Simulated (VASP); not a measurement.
# LiMg2 (I4/mmm) in VASP: further runs, part 2 of 3

VASP 6.6.1. Earlier steps stand in the parts before.

## Step 3: Single point, r2SCAN (biaxial strain in the a-b plane: +2.0 %)

POSCAR

```
LiMg2
1.0
    3.5195376052      0.0000000000      0.0000000000
    0.0000000000      3.5195376052      0.0000000000
    0.0000000000      0.0000000000     10.3328597633
Li Mg
2 4
Direct
    0.5000000000      0.5000000000      0.0000000000
    0.0000000000      0.0000000000      0.5000000000
    0.5000000000      0.5000000000      0.3410578180
    0.0000000000      0.0000000000      0.1589421820
    0.0000000000      0.0000000000      0.8410578180
    0.5000000000      0.5000000000      0.6589421820
```

INCAR.step1

```
SYSTEM = LiMg2
  ALGO = Normal
  EDIFF = 1E-4
  ENCUT = 520
  GGA = PE
  ISMEAR = 0
  LASPH = .TRUE.
  LCHARG = .FALSE.
  LREAL = .FALSE.
  LWAVE = .TRUE.
  NBANDS = 16
  NELM = 100
  PREC = Accurate
  SIGMA = 0.1
```

INCAR.step2

```
SYSTEM = LiMg2
  ALGO = Normal
  EDIFF = 1E-6
  ENCUT = 520
  ISIF = 2
  ISMEAR = 0
  ISTART = 1
  LASPH = .TRUE.
  LCHARG = .FALSE.
  LMIXTAU = .TRUE.
  LREAL = .FALSE.
  LWAVE = .FALSE.
  METAGGA = R2SCAN
  NBANDS = 16
  NELM = 100
  PREC = Accurate
  SIGMA = 0.1
```

KPOINTS

```
k-points
0
G
  10 10 4
  0 0 0
```

Potentials or basis: VASP PAW PBE potentials, release 64 (Li_sv, Mg).

The run is started by

```
cat potpaw_PBE.64/Li_sv/POTCAR potpaw_PBE.64/Mg/POTCAR > POTCAR
cp INCAR.step1 INCAR
mpirun -np 1 vasp_std > vasp.out
cp INCAR.step2 INCAR
mpirun -np 1 vasp_std > vasp.out
```

OUTCAR:

```text
SYSTEM = LiMg2
   EDIFF = 1E-6
   ENCUT = 520
   ISIF = 2
   ISMEAR = 0
   ISTART = 1
   LASPH = .TRUE.
   LREAL = .FALSE.
   METAGGA = R2SCAN
   NELM = 100
   PREC = Accurate

 ion  position               nearest neighbor table
   1  0.500  0.500  0.000-   4 2.98   5 2.98   4 2.98   5 2.98   4 2.98   5 2.98   4 2.98   5 2.98

   2  0.000  0.000  0.500-   3 2.98   6 2.98   3 2.98   6 2.98   3 2.98   6 2.98   3 2.98   6 2.98

   3  0.500  0.500  0.341-   2 2.98   2 2.98   2 2.98   2 2.98   4 3.12   4 3.12   4 3.12   4 3.12
                             6 3.28
   4  0.000  0.000  0.159-   1 2.98   1 2.98   1 2.98   1 2.98   3 3.12   3 3.12   3 3.12   3 3.12
                             5 3.28
   5  0.000  0.000  0.841-   1 2.98   1 2.98   1 2.98   1 2.98   6 3.12   6 3.12   6 3.12   6 3.12
                             4 3.28
   6  0.500  0.500  0.659-   2 2.98   2 2.98   2 2.98   2 2.98   5 3.12   5 3.12   5 3.12   5 3.12
                             3 3.28

  LATTYP: Found a simple tetragonal cell.
 ALAT       =     3.5195376052
 C/A-ratio  =     2.9358571842

  Lattice vectors:

 A1 = (   3.5195376052,   0.0000000000,   0.0000000000)
 A2 = (   0.0000000000,   3.5195376052,   0.0000000000)
 A3 = (   0.0000000000,   0.0000000000,  10.3328597633)

Analysis of symmetry for initial positions (statically):
=====================================================================
 Subroutine PRICEL returns following result:

  LATTYP: Found a body centered tetragonal cell.
 ALAT       =     3.5195376052
 C/A-ratio  =     2.9358571842

  Lattice vectors:

 A1 = (  -1.7597688026,   1.7597688026,   5.1664298817)
 A2 = (   1.7597688026,  -1.7597688026,   5.1664298816)
 A3 = (   1.7597688026,   1.7597688026,  -5.1664298817)

   2 primitive cells build up your supercell.

 Routine SETGRP: Setting up the symmetry group for a
 simple tetragonal supercell.

 Subroutine GETGRP returns: Found 16 space group operations
 (whereof 16 operations were pure point group operations)
 out of a pool of 16 trial point group operations.

The static configuration has the point symmetry D_4h.

Analysis of symmetry for dynamics (positions and initial velocities):
=====================================================================
 Subroutine PRICEL returns following result:

  LATTYP: Found a body centered tetragonal cell.
 ALAT       =     3.5195376052
 C/A-ratio  =     2.9358571842

  Lattice vectors:

 A1 = (  -1.7597688026,   1.7597688026,   5.1664298817)
 A2 = (   1.7597688026,  -1.7597688026,   5.1664298816)
 A3 = (   1.7597688026,   1.7597688026,  -5.1664298817)

   2 primitive cells build up your supercell.

 Routine SETGRP: Setting up the symmetry group for a
 simple tetragonal supercell.

 Subroutine GETGRP returns: Found 16 space group operations
 (whereof 16 operations were pure point group operations)
 out of a pool of 16 trial point group operations.

The dynamic configuration has the point symmetry D_4h.

 Subroutine INISYM returns: Found 16 space group operations
 (whereof 16 operations are pure point group operations),
[... 42 lines left out ...]
  Length of vectors
     0.028412823  0.028412823  0.024194657

  Shift w.r.t. Gamma in fractional coordinates (k-lattice)
     0.000000000  0.000000000  0.000000000

 Subroutine IBZKPT returns following result:
 ===========================================

 Found     63 irreducible k-points:

 Following reciprocal coordinates:
            Coordinates               Weight
  0.000000  0.000000  0.000000      1.000000
  0.100000  0.000000  0.000000      4.000000
  0.200000  0.000000  0.000000      4.000000
  0.300000  0.000000  0.000000      4.000000
  0.400000  0.000000  0.000000      4.000000
  0.500000  0.000000  0.000000      2.000000
[... 16 lines left out ...]
  0.100000  0.000000  0.250000      8.000000
  0.200000  0.000000  0.250000      8.000000
 [... further k-points ...]
   k-points           NKPTS =     63   k-points in BZ     NKDIM =     63   number of bands    NBANDS=     16
   number of dos      NEDOS =    301   number of ions     NIONS =      6
   total plane-waves  NPLWV =  62720
   dimension x,y,z NGX =    28 NGY =   28 NGZ =   80
   dimension x,y,z NGXF=    56 NGYF=   56 NGZF=  160
   ions per type =               2   4
   NGX,Y,Z   is equivalent  to a cutoff of  13.23, 13.23, 12.87 a.u.
   NGXF,Y,Z  is equivalent  to a cutoff of  26.45, 26.45, 25.74 a.u.
 SYSTEM =  LiMg2
   PREC   = accura    normal or accurate (medium, high low for compatibility)
   ISTART =      1    job   : 0-new  1-cont  2-samecut
   ICHARG =      0    charge: 1-file 2-atom 10-const
   ISPIN  =      1    spin polarized calculation?
   LNONCOLLINEAR =      F non collinear calculations
   LSORBIT =      F    spin-orbit coupling
   LASPH  =      T    aspherical Exc in radial PAW
   ENCUT  =  520.0 eV  38.22 Ry    6.18 a.u.   6.54  6.54 19.21*2*pi/ulx,y,z
   NELM   =    100;   NELMIN=  2; NELMDL=  0     # of ELM steps
   EDIFF  = 0.1E-05   stopping-criterion for ELM
   LREAL  =      F    real-space projection
   EDIFFG = 0.1E-04   stopping-criterion for IOM
   NSW    =      0    number of steps for IOM
   IBRION =     -1    ionic relax: 0-MD 1-quasi-New 2-CG
   NFREE  =      0    steps in history (QN), initial steepest desc. (CG)
   ISIF   =      2    stress and relaxation
   ISYM   =      2    0-nonsym 1-usesym 2-fastsym
   POTIM  = 0.5000    time-step for ionic-motion
   TEBEG  =    0.0;   TEEND  =   0.0 temperature during run
   PSTRESS=    0.0 pullay stress
   NELECT =      14.0000    total number of electrons
   NUPDOWN=      -1.0000    fix difference up-down
   EMIN   =  10.00;   EMAX   =-10.00  energy-range for DOS
   EFERMI =   0.00;   METHOD = LEGACY
   ISMEAR =     0;   SIGMA  =   0.10  broadening in eV -4-tet -1-fermi 0-gaus
   EFERMI_NEDOS =   21; number of points for ismear=-14 and -15
   IALGO  =     38    algorithm
   IMIX   =      4    mixing-type and parameters
     AMIX     =   0.40;   BMIX     =  1.00
     AMIX_MAG =   1.60;   BMIX_MAG =  1.00
  volume/ion in A,a.u.               =      21.33       143.96
  Fermi-wavevector in a.u.,A,eV,Ry     =   0.782925  1.479514  8.339988  0.612972
  Thomas-Fermi vector in A             =   1.886749
   LORBIT       =      0    0 simple, 1 ext, 2 COOP (PROOUT), +10 PAW based schemes
   METAGGA = R2SCAN    functional components
   LHFCALC =     F    Hartree Fock is set to
   AEXX    =    0.0000 exact exchange contribution
   IVDW    =     0    specifies the selected vdW correction
   LEPSILON=     F    determine dielectric tensor
   LRPA    =     F    only Hartree local field effects (RPA)
 non-spin polarized calculation
 Gauss-broadening in eV      SIGMA  =   0.10
  energy-cutoff  :      520.00
  volume of cell :      127.99
 maximum number of plane-waves:      3479
 NGX is ok and might be reduce to    28
   NGX = 13   NGY = 13   NGZ = 39

 number of electron      14.0000009 magnetization

 Free energy of the ion-electron system (eV)
  ---------------------------------------------------
  ext. energy  EPLUGINS =         0.00000000
  ---------------------------------------------------
  free energy    TOTEN  =       -21.69506096 eV

  energy without entropy =      -21.68205146  energy(sigma->0) =      -21.68855621

 E-fermi :   1.9999     XC(G=0):  -8.6943

 val. band max:        1.9949978567   @ k =   0.4000   0.3000   0.0000
 cond. band min:       2.0171953311   @ k =   0.4000   0.4000   0.2500
 fundamental gap:      0.0221974743
 Fermi energy:         1.9999089674

 k-point     1 :       0.0000    0.0000    0.0000
  band No.  band energies     occupation
      1     -45.7922      2.00000
      2     -45.7922      2.00000
      3      -4.4338      2.00000
      4      -3.5479      2.00000
      5      -2.3387      2.00000
      6       1.0399      2.00000
[... 433 lines left out ...]
      3      -3.8659      2.00000
      4      -3.2818      2.00000
      5      -1.5003      2.00000
      6       0.4063      2.00000
[... 8 lines left out ...]
     15       9.0824      0.00000
     16       9.4446      0.00000

 [... further k-points ...]
[... 5 lines left out ...]
  --------------------------------------------------------------------------------------
  -------------------------------------------------------------------------------------
  Total       -1.0901427     -1.0901427     -0.2671427      0.0000000      0.0000000     -0.0000000
  in kB      -13.6458999    -13.6458999     -3.3439676      0.0000000      0.0000000     -0.0000000
  external PRESSURE =     -10.2119225 kB  Pullay stress =       0.0000000 kB

 VOLUME and BASIS-vectors are now :
 -----------------------------------------------------------------------------
  energy-cutoff  :      520.00
  volume of cell :      127.99
      direct lattice vectors                 reciprocal lattice vectors
     3.519537605  0.000000000  0.000000000     0.284128233  0.000000000  0.000000000
     0.000000000  3.519537605  0.000000000     0.000000000  0.284128233  0.000000000
     0.000000000  0.000000000 10.332859763     0.000000000  0.000000000  0.096778629

 POSITION                                       TOTAL-FORCE (eV/Angst)
 -----------------------------------------------------------------------------------
      1.75977      1.75977      0.00000        -0.000000     -0.000000     -0.000000
      0.00000      0.00000      5.16643         0.000000      0.000000     -0.000000
      1.75977      1.75977      3.52410         0.000000      0.000000     -0.017440
      0.00000      0.00000      1.64233         0.000000      0.000000      0.017440
      0.00000      0.00000      8.69053         0.000000     -0.000000     -0.017440
      1.75977      1.75977      6.80876         0.000000      0.000000      0.017440
 -----------------------------------------------------------------------------------
    total drift:                                0.000000      0.000000      0.000000

  FREE ENERGIE OF THE ION-ELECTRON SYSTEM (eV)
  ---------------------------------------------------
  free  energy   TOTEN  =       -21.6950609578 eV

  energy  without entropy=      -21.6820514580  energy(sigma->0) =      -21.68855621
```

It took 4.4 min on 1 thread of Intel Xeon 6975P-C (Granite Rapids), shared host; peak memory 0.32 GiB.

Results:

* Free energy: -21.6951 eV
* Largest force: 0.017 eV/Å
* Band gap on the k mesh: zero (bands 7 and 8 overlap by 3.80 eV)

Forces on the atoms (eV/Å):
```
Li   0.000  0.000  0.000
Li   0.000  0.000  0.000
Mg   0.000  0.000 -0.017
Mg   0.000  0.000  0.017
Mg   0.000  0.000 -0.017
Mg   0.000  0.000  0.017
```

Levels at points of the mesh, in eV from the Fermi level:
```
           k point  band 5  band 6  band 7  band 8  band 9  band 10
(0.00, 0.00, 0.00)   -4.34   -0.96   -0.58    4.87    4.87     5.30
(0.50, 0.00, 0.00)   -2.39   -2.39   -1.55   -1.55    2.31     2.31
(0.50, 0.50, 0.00)    0.26    0.26    0.31    0.31    0.48     0.48
(0.00, 0.00, 0.50)   -3.09   -3.09    2.17    2.17    5.21     5.21
(0.50, 0.00, 0.50)   -2.78   -2.78   -0.90   -0.90    0.84     0.84
(0.50, 0.50, 0.50)   -0.67   -0.67    0.27    0.27    1.02     1.02
```

Caveat: the cell differs from its parent crystal (biaxial strain in the a-b plane: +2.0 %); the cutoff is under 1.25 times the usual one of these potentials, so pressure, stress and relaxed cells hold a basis-set (Pulay) error; the PAW data sets were made with another functional, which shifts forces and pressure a little.

(Part 2 of 3 ends here.)

The gap in the log of VASP goes by the Fermi energy; the results here count the filled bands.